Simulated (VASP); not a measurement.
# Shielding tensors and field gradients of AlHO2 (Bohmite), part 2 of 3

What are the shielding tensors of AlHO2 (Bohmite)? The cell has space group Cmc2_1. The start is a cell from a database of measured crystal structures.

VASP 6.6.1, plane waves and PAW; the level of theory is named at each step.

So far. Step 2 (Ground state): The cell has a gap of 5.29 eV on this mesh. Forces of up to 3.9 eV/Å remain in these settings, so the given coordinates are far from this level's minimum.

### Step 3. Shielding tensors

This step: chemical shifts by linear response (GIPAW), LDA; plane waves and PAW (Al, O, H) (VASP 6.6.1).

LCHIMAG computes the induced currents by linear response. It needs tightly converged orbitals and a cutoff well above the default; LEFG adds the field gradients at no cost.

Input file INCAR:

```
SYSTEM = AlHO2
PREC = Accurate
ENCUT = 560
EDIFF = 1E-09
NELM = 100
ISMEAR = 0
SIGMA = 0.01
LREAL = .FALSE.
ALGO = Normal
GGA = CA
NBANDS = 24
LWAVE = .FALSE.
LCHARG = .FALSE.
KPAR = 4
LCHIMAG = .TRUE.
LEFG = .TRUE.
DQ = 0.001
ICHIBARE = 1
LNMR_SYM_RED = .TRUE.
```

Input file POSCAR:

```
AlHO2
1.0
    1.4380000000     -6.1200000000      0.0000000000
    1.4380000000      6.1200000000      0.0000000000
    0.0000000000      0.0000000000      3.7090000000
Al O H
2 4 2
Direct
    0.6834000000      0.3166000000      0.7500000000
    0.3166000000      0.6834000000      0.2500000000
    0.0818000000      0.9182000000      0.7344000000
    0.9182000000      0.0818000000      0.2344000000
    0.2901000000      0.7099000000      0.7313000000
    0.7099000000      0.2901000000      0.2313000000
    0.0202000000      0.9798000000      0.8804000000
    0.9798000000      0.0202000000      0.3804000000
```

Input file KPOINTS:

```
Automatic mesh
0
Gamma
8 8 6
0 0 0
```

The projector-augmented-wave data sets are Al, O and H (PBE family, release 64).

Run with:

```sh
$ mpirun -np 4 vasp_std
```

The program printed:

```text
[banner, memory and clock lines left out]
running    4 mpi-ranks, on    1 nodes
 distrk:  each k-point on    1 cores,    4 groups
 distr:  one band on    1 cores,    1 groups

 POSCAR found type information on POSCAR AlO H
 POSCAR found :  3 types and       8 ions
 [... a notice as in an earlier step ...]

 LDA part: xc-table for (Slater(with rela. corr.)+CA(PZ))
 , standard interpolation
 POSCAR, INCAR and KPOINTS ok, starting setup
 FFT: planning ... GRIDC
 FFT: planning ... GRID_SOFT
 FFT: planning ... GRID
 WAVECAR not read
 entering main loop
       N       E                     dE             d eps       ncg     rms          rms(c)
DAV:   1     0.151060756937E+03    0.15106E+03   -0.17419E+04  4032   0.132E+03
DAV:   2    -0.534550743660E+02   -0.20452E+03   -0.19597E+03  5392   0.283E+02
DAV:   3    -0.626608260037E+02   -0.92058E+01   -0.91724E+01  5376   0.612E+01
DAV:   4    -0.627390050919E+02   -0.78179E-01   -0.78167E-01  4640   0.651E+00
DAV:   5    -0.627400592771E+02   -0.10542E-02   -0.10541E-02  5376   0.752E-01    0.139E+01
DAV:   6    -0.572453226934E+02    0.54947E+01   -0.17290E+01  5216   0.270E+01    0.469E+00
DAV:   7    -0.570862897756E+02    0.15903E+00   -0.60008E-01  5176   0.515E+00    0.278E+00
DAV:   8    -0.569826737020E+02    0.10362E+00   -0.10464E-01  5304   0.325E+00    0.573E-01
DAV:   9    -0.569765730682E+02    0.61006E-02   -0.20948E-02  5296   0.128E+00    0.216E-01
DAV:  10    -0.569766538122E+02   -0.80744E-04   -0.24382E-03  4648   0.358E-01    0.104E-01
DAV:  11    -0.569765878832E+02    0.65929E-04   -0.64563E-04  5288   0.176E-01    0.311E-02
DAV:  12    -0.569765780426E+02    0.98407E-05   -0.11355E-04  5056   0.997E-02    0.181E-02
DAV:  13    -0.569765740414E+02    0.40012E-05   -0.28842E-05  5272   0.450E-02    0.102E-02
DAV:  14    -0.569765725050E+02    0.15364E-05   -0.53900E-06  4888   0.182E-02    0.341E-03
DAV:  15    -0.569765725076E+02   -0.25889E-08   -0.51654E-07  4936   0.547E-03    0.181E-03
DAV:  16    -0.569765725136E+02   -0.60309E-08   -0.21400E-08  5280   0.147E-03    0.410E-04
DAV:  17    -0.569765725098E+02    0.38115E-08   -0.10837E-08  5072   0.134E-03    0.910E-05
DAV:  18    -0.569765725101E+02   -0.32037E-09   -0.36389E-09  4512   0.409E-04
ion   1
     0.0000000     0.0000000    -0.1435728     0.3266524     0.0000000     0.2748717
     0.0000349     0.0000000    -0.1435728     0.3266524     0.0000000     0.2748717
     0.0000480     0.0000000    -0.1435728     0.3266524     0.0000000     0.2748717
     0.0000661     0.0000000    -0.1435728     0.3266524     0.0000000     0.2748717
     0.0000910     0.0000000    -0.1435728     0.3266524     0.0000000     0.2748717

     0.0000000     0.0000000    -1.8394623     5.0346855     0.0000000     3.7533512
     0.0000349     0.0000000    -1.8394599     5.0346787     0.0000000     3.7533462
     0.0000480     0.0000000    -1.8394583     5.0346745     0.0000000     3.7533431
     0.0000661     0.0000000    -1.8394558     5.0346674     0.0000000     3.7533379
     0.0000910     0.0000000    -1.8394516     5.0346556     0.0000000     3.7533292

ion   2
     0.0000000     0.0000000     0.1435728     0.3266524     0.0000000     0.2748717
     0.0000349     0.0000000     0.1435728     0.3266524     0.0000000     0.2748717
     0.0000480     0.0000000     0.1435728     0.3266524     0.0000000     0.2748717
     0.0000661     0.0000000     0.1435728     0.3266524     0.0000000     0.2748717
     0.0000910     0.0000000     0.1435728     0.3266524     0.0000000     0.2748717

     0.0000000     0.0000000     1.8394623     5.0346855     0.0000000     3.7533512
     0.0000349     0.0000000     1.8394599     5.0346787     0.0000000     3.7533462
     0.0000480     0.0000000     1.8394583     5.0346745     0.0000000     3.7533431
     0.0000661     0.0000000     1.8394558     5.0346674     0.0000000     3.7533379
     0.0000910     0.0000000     1.8394516     5.0346556     0.0000000     3.7533292

ion   3
     0.0000000     0.0000000   -14.1750715     7.7009450     0.0000000     6.5991280
     0.0000293     0.0000000   -14.1750713     7.7009450     0.0000000     6.5991280
     0.0000403     0.0000000   -14.1750712     7.7009449     0.0000000     6.5991279
     0.0000555     0.0000000   -14.1750710     7.7009448     0.0000000     6.5991278
     0.0000765     0.0000000   -14.1750706     7.7009446     0.0000000     6.5991276

     0.0000000     0.0000000   -51.2566608    25.6272443     0.0000000    25.4427438
     0.0000293     0.0000000   -51.2566467    25.6272375     0.0000000    25.4427367
     0.0000403     0.0000000   -51.2566373    25.6272330     0.0000000    25.4427319
     0.0000555     0.0000000   -51.2566212    25.6272252     0.0000000    25.4427237
     0.0000765     0.0000000   -51.2565942    25.6272122     0.0000000    25.4427100

ion   4
     0.0000000     0.0000000    14.1750715     7.7009450     0.0000000     6.5991280
     0.0000293     0.0000000    14.1750713     7.7009450     0.0000000     6.5991280
     0.0000403     0.0000000    14.1750712     7.7009449     0.0000000     6.5991279
     0.0000555     0.0000000    14.1750710     7.7009448     0.0000000     6.5991278
     0.0000765     0.0000000    14.1750706     7.7009446     0.0000000     6.5991276

     0.0000000     0.0000000    51.2566608    25.6272443     0.0000000    25.4427438
     0.0000293     0.0000000    51.2566467    25.6272375     0.0000000    25.4427367
     0.0000403     0.0000000    51.2566373    25.6272330     0.0000000    25.4427319
     0.0000555     0.0000000    51.2566212    25.6272252     0.0000000    25.4427237
     0.0000765     0.0000000    51.2565942    25.6272122     0.0000000    25.4427100

ion   5
     0.0000000     0.0000000     0.3027395    -3.1670669     0.0000000    -0.7654663
     0.0000293     0.0000000     0.3027395    -3.1670669     0.0000000    -0.7654663
     0.0000403     0.0000000     0.3027395    -3.1670668     0.0000000    -0.7654662
     0.0000555     0.0000000     0.3027395    -3.1670668     0.0000000    -0.7654662
     0.0000765     0.0000000     0.3027395    -3.1670667     0.0000000    -0.7654662

     0.0000000     0.0000000     0.2675098   -12.6167600     0.0000000    -2.5973620
     0.0000293     0.0000000     0.2675098   -12.6167564     0.0000000    -2.5973613
     0.0000403     0.0000000     0.2675098   -12.6167540     0.0000000    -2.5973608
     0.0000555     0.0000000     0.2675098   -12.6167499     0.0000000    -2.5973601
     0.0000765     0.0000000     0.2675099   -12.6167431     0.0000000    -2.5973587

ion   6
     0.0000000     0.0000000    -0.3027395    -3.1670669     0.0000000    -0.7654663
     0.0000293     0.0000000    -0.3027395    -3.1670669     0.0000000    -0.7654663
[...]
N       E                     dE             d eps       ncg     rms
RMM:   1    -0.106662266786E+03   -0.10666E+03   -0.14073E+02  7205   0.534E+01
RMM:   2    -0.108887766761E+03   -0.22255E+01   -0.41225E+00  7996   0.834E+00
RMM:   3    -0.109024596295E+03   -0.13683E+00   -0.13074E-01  8012   0.134E+00
RMM:   4    -0.109030184150E+03   -0.55879E-02   -0.10814E-02  8023   0.314E-01
RMM:   5    -0.109030762878E+03   -0.57873E-03   -0.75652E-04  8041   0.769E-02
RMM:   6    -0.109030803443E+03   -0.40565E-04   -0.95239E-05  8047   0.215E-02
RMM:   7    -0.109030807503E+03   -0.40599E-05   -0.56225E-06  8023   0.550E-03
RMM:   8    -0.109030807826E+03   -0.32336E-06   -0.72188E-07  7279   0.164E-03
RMM:   9    -0.109030807862E+03   -0.35750E-07   -0.51643E-08  5575   0.448E-04
RMM:  10    -0.109030807865E+03   -0.30935E-08   -0.70251E-09  4970   0.162E-04
RMM:  11    -0.109030807866E+03   -0.31125E-09   -0.43155E-10  4374   0.712E-05
BDIR= 3  IDIR= 1  IQ=  0
DAV:   1    -0.240661844828E+03   -0.24066E+03   -0.52039E-10  2840   0.204E-04
DAV:   2    -0.240661844828E+03    0.36096E-11   -0.59605E-11  2560   0.567E-05
       N       E                     dE             d eps       ncg     rms
RMM:   1    -0.106654135084E+03   -0.10665E+03   -0.14070E+02  7207   0.534E+01
RMM:   2    -0.108878134751E+03   -0.22240E+01   -0.41144E+00  7995   0.834E+00
RMM:   3    -0.109015731077E+03   -0.13760E+00   -0.13169E-01  8015   0.134E+00
RMM:   4    -0.109021393436E+03   -0.56624E-02   -0.11002E-02  8020   0.315E-01
RMM:   5    -0.109021979430E+03   -0.58599E-03   -0.76742E-04  8027   0.772E-02
RMM:   6    -0.109022020780E+03   -0.41350E-04   -0.96737E-05  8026   0.216E-02
RMM:   7    -0.109022024946E+03   -0.41657E-05   -0.58080E-06  7969   0.554E-03
RMM:   8    -0.109022025283E+03   -0.33669E-06   -0.74793E-07  7123   0.166E-03
RMM:   9    -0.109022025320E+03   -0.37576E-07   -0.54887E-08  5521   0.455E-04
RMM:  10    -0.109022025324E+03   -0.33209E-08   -0.74430E-09  4953   0.165E-04
RMM:  11    -0.109022025324E+03   -0.34566E-09   -0.49410E-10  4350   0.722E-05
BDIR= 3  IDIR= 1  IQ=  1
DAV:   1    -0.240643697234E+03   -0.24064E+03   -0.27130E-02  4336   0.959E-01
DAV:   2    -0.240643808119E+03   -0.11088E-03   -0.11088E-03  5072   0.199E-01
DAV:   3    -0.240643808724E+03   -0.60507E-06   -0.60506E-06  4744   0.158E-02
DAV:   4    -0.240643808735E+03   -0.10446E-07   -0.10487E-07  5200   0.220E-03
DAV:   5    -0.240643808735E+03   -0.30442E-09   -0.25649E-09  4072   0.347E-04
       N       E                     dE             d eps       ncg     rms
RMM:   1    -0.106645246546E+03   -0.10665E+03   -0.14066E+02  7207   0.534E+01
RMM:   2    -0.108868975898E+03   -0.22237E+01   -0.41184E+00  7995   0.834E+00
RMM:   3    -0.109006278119E+03   -0.13730E+00   -0.13173E-01  8015   0.134E+00
RMM:   4    -0.109011901961E+03   -0.56238E-02   -0.10817E-02  8022   0.314E-01
RMM:   5    -0.109012487655E+03   -0.58569E-03   -0.77123E-04  8042   0.773E-02
RMM:   6    -0.109012529240E+03   -0.41585E-04   -0.97328E-05  8047   0.217E-02
RMM:   7    -0.109012533430E+03   -0.41908E-05   -0.58476E-06  8023   0.557E-03
RMM:   8    -0.109012533770E+03   -0.33960E-06   -0.76038E-07  7279   0.167E-03
RMM:   9    -0.109012533807E+03   -0.37220E-07   -0.54411E-08  5571   0.453E-04
RMM:  10    -0.109012533811E+03   -0.32782E-08   -0.72645E-09  4982   0.164E-04
RMM:  11    -0.109012533811E+03   -0.34670E-09   -0.49743E-10  4384   0.724E-05
BDIR= 3  IDIR= 2  IQ= -1
DAV:   1    -0.240660471125E+03   -0.24066E+03   -0.25892E-02  4568   0.947E-01
DAV:   2    -0.240660602490E+03   -0.13136E-03   -0.13136E-03  5160   0.224E-01
DAV:   3    -0.240660603184E+03   -0.69459E-06   -0.69454E-06  4744   0.175E-02
DAV:   4    -0.240660603196E+03   -0.12113E-07   -0.12156E-07  5200   0.242E-03
DAV:   5    -0.240660603197E+03   -0.32827E-09   -0.29366E-09  4192   0.377E-04
       N       E                     dE             d eps       ncg     rms
RMM:   1    -0.106676083655E+03   -0.10668E+03   -0.14288E+02  7046   0.531E+01
RMM:   2    -0.108885517881E+03   -0.22094E+01   -0.41227E+00  7643   0.780E+00
RMM:   3    -0.109041237218E+03   -0.15572E+00   -0.16433E-01  7635   0.132E+00
RMM:   4    -0.109048651702E+03   -0.74145E-02   -0.16375E-02  7645   0.317E-01
RMM:   5    -0.109049257382E+03   -0.60568E-03   -0.84929E-04  7657   0.759E-02
RMM:   6    -0.109049300437E+03   -0.43055E-04   -0.90636E-05  7663   0.211E-02
RMM:   7    -0.109049305163E+03   -0.47266E-05   -0.69809E-06  7548   0.566E-03
RMM:   8    -0.109049305574E+03   -0.41068E-06   -0.96172E-07  6546   0.170E-03
RMM:   9    -0.109049305618E+03   -0.44096E-07   -0.62821E-08  4983   0.466E-04
RMM:  10    -0.109049305622E+03   -0.38087E-08   -0.87126E-09  4399   0.168E-04
RMM:  11    -0.109049305622E+03   -0.44278E-09   -0.62997E-10  3747   0.748E-05
BDIR= 3  IDIR= 2  IQ=  0
DAV:   1    -0.240661844828E+03   -0.24066E+03   -0.52048E-10  2840   0.204E-04
DAV:   2    -0.240661844828E+03   -0.41979E-10   -0.61877E-11  2560   0.567E-05
       N       E                     dE             d eps       ncg     rms
RMM:   1    -0.106676356541E+03   -0.10668E+03   -0.14288E+02  7046   0.531E+01
RMM:   2    -0.108885600371E+03   -0.22092E+01   -0.41206E+00  7643   0.780E+00
RMM:   3    -0.109041137062E+03   -0.15554E+00   -0.16377E-01  7634   0.132E+00
RMM:   4    -0.109048500907E+03   -0.73638E-02   -0.16195E-02  7643   0.317E-01
RMM:   5    -0.109049104767E+03   -0.60386E-03   -0.84413E-04  7650   0.760E-02
RMM:   6    -0.109049147954E+03   -0.43188E-04   -0.90515E-05  7658   0.212E-02
RMM:   7    -0.109049152849E+03   -0.48948E-05   -0.74228E-06  7541   0.571E-03
RMM:   8    -0.109049153274E+03   -0.42484E-06   -0.10168E-06  6540   0.170E-03
RMM:   9    -0.109049153316E+03   -0.41861E-07   -0.56634E-08  4971   0.454E-04
RMM:  10    -0.109049153319E+03   -0.33361E-08   -0.71963E-09  4374   0.163E-04
RMM:  11    -0.109049153320E+03   -0.43514E-09   -0.63360E-10  3721   0.751E-05
BDIR= 3  IDIR= 2  IQ=  1
DAV:   1    -0.240662954653E+03   -0.24066E+03   -0.25892E-02  4568   0.947E-01
DAV:   2    -0.240663086022E+03   -0.13137E-03   -0.13137E-03  5168   0.224E-01
DAV:   3    -0.240663086717E+03   -0.69467E-06   -0.69468E-06  4736   0.175E-02
DAV:   4    -0.240663086729E+03   -0.12146E-07   -0.12143E-07  5200   0.242E-03
DAV:   5    -0.240663086729E+03   -0.33435E-09   -0.29286E-09  4152   0.377E-04
       N       E                     dE             d eps       ncg     rms
RMM:   1    -0.106675925838E+03   -0.10668E+03   -0.14287E+02  7046   0.531E+01
RMM:   2    -0.108884962843E+03   -0.22090E+01   -0.41186E+00  7643   0.780E+00
RMM:   3    -0.109040316568E+03   -0.15535E+00   -0.16322E-01  7634   0.132E+00
RMM:   4    -0.109047631474E+03   -0.73149E-02   -0.16026E-02  7643   0.316E-01
RMM:   5    -0.109048233540E+03   -0.60207E-03   -0.84682E-04  7656   0.759E-02
RMM:   6    -0.109048276271E+03   -0.42731E-04   -0.88255E-05  7663   0.212E-02
RMM:   7    -0.109048281210E+03   -0.49390E-05   -0.74987E-06  7551   0.574E-03
RMM:   8    -0.109048281641E+03   -0.43106E-06   -0.10500E-06  6548   0.171E-03
RMM:   9    -0.109048281682E+03   -0.40973E-07   -0.55225E-08  4981   0.451E-04
RMM:  10    -0.109048281685E+03   -0.32500E-08   -0.70309E-09  4390   0.162E-04
RMM:  11    -0.109048281686E+03   -0.41638E-09   -0.61116E-10  3731   0.746E-05
       N       E                     dE             d eps       ncg     rms
RLQ:   1    -0.137071418349E+01   -0.13707E+01   -0.21390E+00  6268   0.577E+00
RLQ:   2    -0.142106962910E+01   -0.50355E-01   -0.81775E-02  7513   0.104E+00
RLQ:   3    -0.142315447913E+01   -0.20849E-02   -0.27466E-03  7548   0.164E-01
RLQ:   4    -0.142325304457E+01   -0.98565E-04   -0.17414E-04  7579   0.356E-02
RLQ:   5    -0.142325967934E+01   -0.66348E-05   -0.11525E-05  7362   0.844E-03
RLQ:   6    -0.142326017198E+01   -0.49265E-06   -0.10274E-06  6546   0.222E-03
RLQ:   7    -0.142326021417E+01   -0.42185E-07   -0.73065E-08  5563   0.581E-04
RLQ:   8    -0.142326021770E+01   -0.35331E-08   -0.77373E-09  4576   0.183E-04
RLQ:   9    -0.142326021804E+01   -0.34271E-09   -0.53899E-10  3728   0.754E-05
```

The job ended after 13 min (4 MPI ranks of Intel Xeon 6975P-C (Granite Rapids), shared host; peak memory 3.2 GiB).

(Part 2 of 3 ends here.)

[Lines on the potential files, build, host, timing and source positions are cut from VASP's logs without a mark.]

[Logs are printed without paths, hosts, clocks, repeated set-up lines and the standing remarks that a program may print on its own settings, such as how far it seeks lower states.]

[Hosts, paths, dates, database ids (printed as entryN), source tags and the programs' standing remarks are cut or masked in the printed files.]
